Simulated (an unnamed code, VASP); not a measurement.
# BaTiO3: VASP beside the unnamed code, part 2 of 2

Wanted: the spread between two codes on one cell, functional and k mesh. The cell is taken from a series of runs on this material, whose earlier steps may have relaxed, scaled, displaced or heated it; both programs get it as it stands.

VASP 6.6.1 and the unnamed code.

So far: Set-up; VASP: single point, HSE06, spin-orbit coupling.

In doubt: the elements are of a kind flagged for part-filled d or f shells, though by formal charges that shell is empty here, so the flag may not apply.

## 3. The unnamed code: single point, HSE06, spin-orbit coupling

Level of this step: the unnamed code beside VASP: Kohn-Sham DFT, plane waves, HSE06, spin-orbit coupling (unnamed code).

The unnamed code runs on its fully relativistic PAW (standard-fr) files.

The same cell, functional and mesh now go to the unnamed code, which takes its cutoff from its data sets.

File input.yaml:

```yaml
crystal:
  lattice:
    - [3.9998, 0.0, 0.0]
    - [0.0, 3.9998, 0.0]
    - [0.0, 0.0, 4.018]
  atoms:
    - { symbol: Ba, position: [0.0, 0.0, 0.0] }
    - { symbol: Ti, position: [0.5, 0.5, 0.49] }
    - { symbol: O, position: [0.5, 0.5, 0.019] }
    - { symbol: O, position: [0.5, 0.0, 0.517] }
    - { symbol: O, position: [0.0, 0.5, 0.517] }
kpoints:
  mp_grid: { grid: [4, 4, 4] }
  band_path:
    path:
      - [0.0, 0.0, 0.0]
      - [0.0, 0.5, 0.0]
      - [0.5, 0.5, 0.0]
      - [0.0, 0.0, 0.5]
      - [0.0, 0.5, 0.5]
      - [0.5, 0.5, 0.5]
    npoints: 1
hamiltonian:
  xc: hse06
scf:
  occupations: { method: fixed }
  n_extra_bands: 10
magnetization:
  noncollinear: true
  spin_orbit: true
output:
  eigenvalues: true
  write_density: true
  write_potential: true
  elf: true
  volumetric_format: npy
```

The run is started by

```
dft run input.yaml --threads 4 --pin off --max-ram 138240MiB --backend cuda --events-out ev --progress --plain --runs-dir out --devices 1 --max-vram 26GiB
```

Numbers of over 12 decimals in the logs are rounded to 6 here.

The program printed:

```text
scf.n_extra_bands = 10 over 40 filled bands (N_el = 40.0): the run solves 50 bands
GPUs: using 1 of 1 available (devices: 1).
Engine: dft, x86_64-unknown-linux-gnu
Pseudopotentials: kind: paw_fr
Pseudopotential: Ba, paw_fr, valence charge 10, recommended cutoff 420 eV (normal), Ba.paw#standard-fr
Pseudopotential: Ti, paw_fr, valence charge 12, recommended cutoff 420 eV (normal), Ti.paw#standard-fr
Pseudopotential: O, paw_fr, valence charge 6, recommended cutoff 420 eV (normal), O.paw#standard-fr
Functional definition: HSE06
  parameter a = 0.25
  parameter omega = 0.11/bohr
  exchange = pbe_x - a*pbe_x_sr(omega) + a*exact_x_sr(omega)
  correlation = pbe_c
davidson cushion auto → on  (no smearing: the cushion is to keep the highest requested band from converging to the state above it; pin scf.eigensolver.cushion to override)
non-collinear run that drives no moment, with spin-orbit: no starting moment large enough to seed its density (crystal.atoms[].spin), no starting occupations that ask for one, no magnetisation constraint and no magnetic field, so the semilocal B_xc is pinned to zero
device memory: the entry about to start is reckoned to put 2.5 GiB on a device that reports 34.0 GiB free (of which the cap on the GPU budget leaves the run 26.0 GiB)
GPU FFT provider: cuFFT
GPU libraries: cuBLAS 13.8.2, cuFFT 12.4.0, cuSOLVER 12.3.4
Crystal: 5 atoms, lattice volume = 64.282 Å³
Basis set: ecut = 420 eV, 1237 PW (Γ)
Bands: 50, of which v1, the nominal top of the filled ones, is band 40 counted from 1 (39 counted from 0)
Symmetry: 8 space group operations + 8 with time reversal
Magnetic group: BNS 99.164 (UNI 824), of the structure as read, at distance tolerance 4.0e-5 Å
k-points: 18 of 64 (time reversal used)
Projection manifold: j_resolved (fully-relativistic pseudo-atomic orbitals)
Non-local potential: Ba, projectors of the file, l = 0: 3, l = 1: 4, l = 2: 4, l = 3: 4
Non-local potential: Ti, projectors of the file, l = 0: 3, l = 1: 4, l = 2: 6, l = 3: 2
Non-local potential: O, projectors of the file, l = 0: 2, l = 1: 4, l = 2: 2
PAW form: soft (Blöchl's): semilocal exchange-correlation on the pseudo side does not see the compensation charge
PAW frozen core: Ba, regenerated for the run's functional, and the local potential with it (the file was generated under x = pbe(κ = 0.804, μ = 0.219515), c = pbe(β = 0.066725))
PAW frozen core: Ti, regenerated for the run's functional, and the local potential with it (the file was generated under x = pbe(κ = 0.804, μ = 0.219515), c = pbe(β = 0.066725))
PAW frozen core: O, regenerated for the run's functional, and the local potential with it (the file was generated under x = pbe(κ = 0.804, μ = 0.219515), c = pbe(β = 0.066725))
PAW one-centre angular grid: Ba, 194 points (default); XC on 96 Gauss nodes
PAW one-centre angular grid: Ti, 590 points (default); XC on 160 Gauss nodes
PAW one-centre angular grid: O, 110 points (default); XC on 64 Gauss nodes
Initial density: superposition of atomic densities (chi_scale 0.1, normalization cell, long waves kept (reshape's long-wave potential 0.00 eV rms))
Initial wavefunctions: pseudopotential atomic-orbital guess
GPU buffer pool allocated for 19683 grid points (all kernels)
GPU transforms: local potential and band sums: pruned to the plane-wave sphere, on 27×27×27
Functional: x = pbe(κ = 0.804, μ = 0.219515), c = pbe(β = 0.066725), warm-up for x = pbe(κ = 0.804, μ = 0.219515) + 0.25 (exact − pbe) at short range (hse, ω = 0.207870 Å⁻¹), c = pbe(β = 0.066725); HSE06 as pw.x's `hse` composes it (authors' and Libxc's form: `xc: wpbeh`)
SCF iter   1: F=—  HF=-10164.512464 eV  |F-HF|=—  |Δ(HF+E_count)|=         —  Δρ=4.91e-2  dr2=1.70e0  dr2_m=0.00e0 (ungated)  ethr=1.00e-1  |M|=0.00e0 ∫|m|=0.00e0 μB  |m|>n=0.0e0 m-floor=0.0e0 τ_xc=0.0e0  β_m=0.30  ⟨swp⟩=4.2  Hψ=3310  notcnv=0
preconditioner: auto → none  [insulator: Δε(μ)=2.344 eV  Ē_g=11.702 eV  n_scr=18 (ndim 8)  ℏωp=25.4 eV  f_vac=0.000]
SCF iter   2: F=—  HF=-10164.367127 eV  |F-HF|=—  |Δ(HF+E_count)|=   1.45e-1  Δρ=3.08e-2  dr2=4.27e-1  dr2_m=0.00e0 (ungated)  ethr=4.25e-3  |M|=0.00e0 ∫|m|=0.00e0 μB  |m|>n=0.0e0 m-floor=0.0e0 τ_xc=0.0e0  β_m=0.36  ⟨swp⟩=5.0  Hψ=2615  notcnv=0  defer=12
SCF iter   3: F=—  HF=-10164.375633 eV  |F-HF|=—  |Δ(HF+E_count)|=   8.51e-3  Δρ=1.77e-2  dr2=2.04e-1  dr2_m=0.00e0 (ungated)  ethr=1.07e-3  |M|=0.00e0 ∫|m|=0.00e0 μB  |m|>n=0.0e0 m-floor=0.0e0 τ_xc=0.0e0  β_m=0.37  ⟨swp⟩=3.6  Hψ=2318  notcnv=0  defer=2
iter 4 solved again at ethr=4.43e-5 eV; its pass at ethr=5.09e-4 eV (dr2=1.77e-2 eV) is discarded
SCF iter   4: F=—  HF=-10164.392115 eV  |F-HF|=—  |Δ(HF+E_count)|=   1.65e-2  Δρ=7.57e-3  dr2=1.83e-2  dr2_m=0.00e0 (ungated)  ethr=4.43e-5  |M|=0.00e0 ∫|m|=0.00e0 μB  |m|>n=0.0e0 m-floor=0.0e0 τ_xc=0.0e0  β_m=0.48  ⟨swp⟩=4.2  Hψ=4445  notcnv=0  defer=8
[...]
Projection manifold: j_resolved (fully-relativistic pseudo-atomic orbitals)
Initial density: handed on by an earlier stage of this run
Initial wavefunctions: those handed on with the density
GPU buffer pool allocated for 19683 grid points (all kernels)
GPU transforms: local potential and band sums: pruned to the plane-wave sphere, on 27×27×27
[...]
SCF iter   4: F=—  HF=-10161.711933 eV  |F-HF|=—  |Δ(HF+E_count)|=   4.02e-3  Δρ=2.72e-3  dr2=2.93e-3  dr2_m=0.00e0 (ungated)  ethr=6.58e-7  |M|=0.00e0 ∫|m|=0.00e0 μB  |m|>n=0.0e0 m-floor=0.0e0 τ_xc=0.0e0  β_m=0.44  ⟨swp⟩=4.7  Hψ=3573  notcnv=0
SCF iter   5: F=—  HF=-10161.710732 eV  |F-HF|=—  |Δ(HF+E_count)|=   1.20e-3  Δρ=7.91e-4  dr2=5.02e-4  dr2_m=0.00e0 (ungated)  ethr=6.58e-7  |M|=0.00e0 ∫|m|=0.00e0 μB  |m|>n=0.0e0 m-floor=0.0e0 τ_xc=0.0e0  β_m=0.55  ⟨swp⟩=4.0  Hψ=2888  notcnv=0
SCF iter   6: F=—  HF=-10161.712503 eV  |F-HF|=—  |Δ(HF+E_count)|=   1.77e-3  Δρ=1.14e-3  dr2=9.08e-4  dr2_m=0.00e0 (ungated)  ethr=4.59e-7  |M|=0.00e0 ∫|m|=0.00e0 μB  |m|>n=0.0e0 m-floor=0.0e0 τ_xc=0.0e0  β_m=0.55  ⟨swp⟩=4.0  Hψ=3168  notcnv=0
SCF iter   7: F=-10161.712279 eV  HF=-10161.712295 eV  |F-HF|=1.64e-5  |Δ(HF+E_count)|=   2.07e-4  Δρ=1.82e-4  dr2=2.22e-5  dr2_m=0.00e0 (ungated)  ethr=4.59e-7  |M|=0.00e0 ∫|m|=0.00e0 μB  |m|>n=0.0e0 m-floor=0.0e0 τ_xc=0.0e0  ⟨swp⟩=4.0  Hψ=2755  notcnv=0
SCF 2 stopped early in 7 iterations: F = -10161.712279 eV  dr2 = 2.22e-5
hybrid outer 1: dexx = +2.983e-2 eV, tail = 1.44e-4 eV
GPU FFT provider: cuFFT
GPU libraries: cuBLAS 13.8.2, cuFFT 12.4.0, cuSOLVER 12.3.4
Projection manifold: j_resolved (fully-relativistic pseudo-atomic orbitals)
GPU buffer pool allocated for 19683 grid points (all kernels)
GPU transforms: local potential and band sums: pruned to the plane-wave sphere, on 27×27×27
Exchange kernel: α = 0.2500, screened, ω = 0.2079 Å⁻¹, Wigner–Seitz truncation, v(0) = 1034.9453 eV·Å³, q-mesh 4×4×4, nearest image of the exchange supercell L = 16.00 Å, pair-density grid 20×20×20, without the augmentation charges, whose exchange is taken in its separable form by FFT convolution over the k-point mesh (sized by the pseudopotential files, 27×27×27 at the most), smooth part of the exact exchange by density-matrix convolution in up to 4.15 GiB of GPU memory as planned if the GPU has room (build and FFT work areas not counted)
Frozen-core exchange: fock
SCF iter   1: F=—  HF=-10161.711382 eV  |F-HF|=—  |Δ(HF+E_count)|=         —  Δρ=1.42e-4  dr2=9.69e-6  dr2_m=0.00e0 (ungated)  ethr=1.79e-6  |M|=0.00e0 ∫|m|=0.00e0 μB  |m|>n=0.0e0 m-floor=0.0e0 τ_xc=0.0e0  β_m=0.30  ⟨swp⟩=3.0  Hψ=2124  notcnv=0
preconditioner: auto → none  [insulator: Δε(μ)=3.233 eV  Ē_g=14.006 eV  n_scr=18 (ndim 8)  ℏωp=26.2 eV  f_vac=0.000]
SCF iter   2: F=—  HF=-10161.711383 eV  |F-HF|=—  |Δ(HF+E_count)|=   7.10e-7  Δρ=7.91e-5  dr2=2.96e-6  dr2_m=0.00e0 (ungated)  ethr=2.20e-8  |M|=0.00e0 ∫|m|=0.00e0 μB  |m|>n=0.0e0 m-floor=0.0e0 τ_xc=0.0e0  β_m=0.43  ⟨swp⟩=4.1  Hψ=3063  notcnv=0
SCF iter   3: F=—  HF=-10161.711383 eV  |F-HF|=—  |Δ(HF+E_count)|=   3.72e-7  Δρ=3.38e-5  dr2=1.07e-6  dr2_m=0.00e0 (ungated)  ethr=5.17e-9  |M|=0.00e0 ∫|m|=0.00e0 μB  |m|>n=0.0e0 m-floor=0.0e0 τ_xc=0.0e0  β_m=0.61  ⟨swp⟩=4.0  Hψ=2561  notcnv=0
SCF iter   4: F=—  HF=-10161.711386 eV  |F-HF|=—  |Δ(HF+E_count)|=   2.97e-6  Δρ=3.39e-5  dr2=5.48e-7  dr2_m=0.00e0 (ungated)  ethr=1.94e-9  |M|=0.00e0 ∫|m|=0.00e0 μB  |m|>n=0.0e0 m-floor=0.0e0 τ_xc=0.0e0  β_m=0.61  ⟨swp⟩=4.2  Hψ=2784  notcnv=0  defer=2
iter 5 solved again at ethr=3.64e-11 eV; its pass at ethr=1.34e-9 eV (dr2=1.45e-8 eV) is discarded
SCF iter   5: F=-10161.711386 eV  HF=-10161.711386 eV  |F-HF|=1.12e-8  |Δ(HF+E_count)|=   1.36e-7  Δρ=6.70e-6  dr2=2.53e-8  dr2_m=0.00e0 (ungated)  ethr=3.64e-11  |M|=0.00e0 ∫|m|=0.00e0 μB  |m|>n=0.0e0 m-floor=0.0e0 τ_xc=0.0e0  ⟨swp⟩=4.2  Hψ=4729  notcnv=0
eigensolver tolerance schedule: the retry pair's looser diagonalisation over-reported the residual by 0.15 of it (diagonalisation noise at 0.15 of the residual, at the tolerance the schedule requests for it); recorded, not acted on — ethr = c·dr2/N_el stays at c = 1.0e-1
SCF 3 converged in 5 iterations: F = -10161.711386 eV  dr2 = 2.53e-8
hybrid outer 2: dexx = +2.951e-6 eV, tail = 1.13e-7 eV, Δε = 9.50e-3 eV (about 3.09e-4 eV left of the loop's levels)
device memory: the entry about to start is reckoned to put 0.7 GiB on a device that reports 50.6 GiB free (of which the cap on the GPU budget leaves the run 26.0 GiB)
NSCF: frozen V_eff on 6 k-points
hybrid SCF converged: 2 outer / 12 inner (+7 warm-up), last move |dexx| = 2.95e-6 eV, tail = 1.13e-7 eV
Magnetization: |M| = 0.0000 μB,  M = (+0.0000, +0.0000, +0.0000) μB
Absolute magnetization: 0.0000 μB (∫|m|)
  site 0: m = (+0.0000, +0.0000, +0.0000) μB, |m| = 0.0000 μB  (R = 1.15 Å)
  site 1: m = (+0.0000, +0.0000, +0.0000) μB, |m| = 0.0000 μB  (R = 0.78 Å)
  site 2: m = (+0.0000, +0.0000, +0.0000) μB, |m| = 0.0000 μB  (R = 0.78 Å)
  site 3: m = (+0.0000, +0.0000, +0.0000) μB, |m| = 0.0000 μB  (R = 0.83 Å)
  site 4: m = (+0.0000, +0.0000, +0.0000) μB, |m| = 0.0000 μB  (R = 0.83 Å)
Free energy (F): -10161.711385 eV
Frozen-core exchange: fock
Harris-Foulkes:  -10161.711385 eV  (|F-HF|=1.12e-8)
Internal energy: -10161.711385 eV  (E = F + TS)
E sigma→0 (E₀):  -10161.711385 eV
Fermi energy:    9.283788 eV
--- Per-component energies (eV) ---
  E_band       = -224.877625
  E_kinetic    = 972.030189
  E_local      = -2089.404492  (includes V_loc(G=0)·N_el)
  E_nonlocal   = 196.251145
  E_hartree    = 813.415047
  E_xc         = -395.294823
  E_vxc        = -436.318622  (∫ρ·V_xc dr)
  E_exx        = -116.969215  (= α·E_x^exact, valence–valence)
  E_paw        = -6724.974797  (= ΣΔE_a)
  E_vpaw       = -260.335599  (= ΣTr[D̂ρ^β])
  E_aug_tail   = 0.007354  (compensation charges beyond the density's cutoff)
  E_ewald      = -2816.377938
  E_core_change = -0.393854  (= ΣΔE_core)
  E_smearing   = -0.000000  (= −TS)
  E_closure    = -0.000000  (closes the sum)
  Σ components = -10161.711385   (vs F -10161.711385, Δ=-1.82e-12)
--- Band table (eV; the first three rows and the last of 18) ---
  k-point 0: bands = [... 36 lower, 9.0830, 9.0830, 9.1059, 9.1059, 12.5193, 12.5193, 12.7087, 12.7087, ... 6 higher]
  k-point 1: bands = [... 36 lower, 8.7580, 8.7580, 8.8318, 8.8318, 12.5918, 12.5918, 13.6161, 13.6161, ... 6 higher]
  k-point 2: bands = [... 36 lower, 8.5464, 8.5464, 8.5908, 8.5908, 12.6668, 12.6668, 14.4412, 14.4412, ... 6 higher]
  k-point 17: bands = [... 36 lower, 9.2008, 9.2008, 9.2838, 9.2838, 15.1736, 15.1736, 15.1810, 15.1810, ... 6 higher]
```

Elapsed: 57 s, on 1 × NVIDIA H100 80GB HBM3 (shared by up to 3 runs) with 4 threads of AMD EPYC 7R13 (Zen 3), shared host; peak memory 1.7 GiB.

In the SCF lines HF is the Harris–Foulkes energy and dr2 the Hartree energy of the density residual, in eV; the loop may stop once dr2 is under the threshold and the program's other checks hold. Hψ counts applications of the Hamiltonian.

## 4. Differences

Known differences besides the potentials themselves: spin-orbit coupling enters by fully relativistic files in the unnamed code and inside the spheres in VASP; exact exchange at q = 0 is treated differently, which shows on coarse meshes; VASP keeps PBE cores, the unnamed code makes them for the functional; fixed occupations in the unnamed code, narrow Gaussian smearing in VASP; the cutoff is 420 eV in the unnamed code and 520 eV in VASP; VASP takes a coarser grid for exact exchange (PRECFOCK = Fast). Total energies have different zeros and are not compared.

The two programs side by side:

```csv
quantity,unnamed code,VASP,difference
gap on the k mesh (eV),3.235,3.171,+0.065
```

A gap on the mesh is an upper bound, since the band edges may lie between its points.

## 5. Outcome

- difference in gap on the k mesh (single point, HSE06, spin-orbit coupling): 0.065 eV

In words: The difference in gap on the k mesh is 0.065 eV (single point, HSE06, spin-orbit coupling), within the 0.08 eV picked in this series as the mark of a large difference. How closely two codes agree says nothing of how well the functional describes the real material.

[Lines on the potential files, build, host, timing and source positions are cut from VASP's logs without a mark.]

[Logs are printed without paths, hosts, clocks, repeated set-up lines and the standing remarks that a program may print on its own settings, such as how far it seeks lower states.]

[Hosts, paths, dates, database ids (printed as entryN), source tags and the programs' standing remarks are cut or masked in the printed files.]

[VASP runs that did not converge can be left out without a line of their own.]
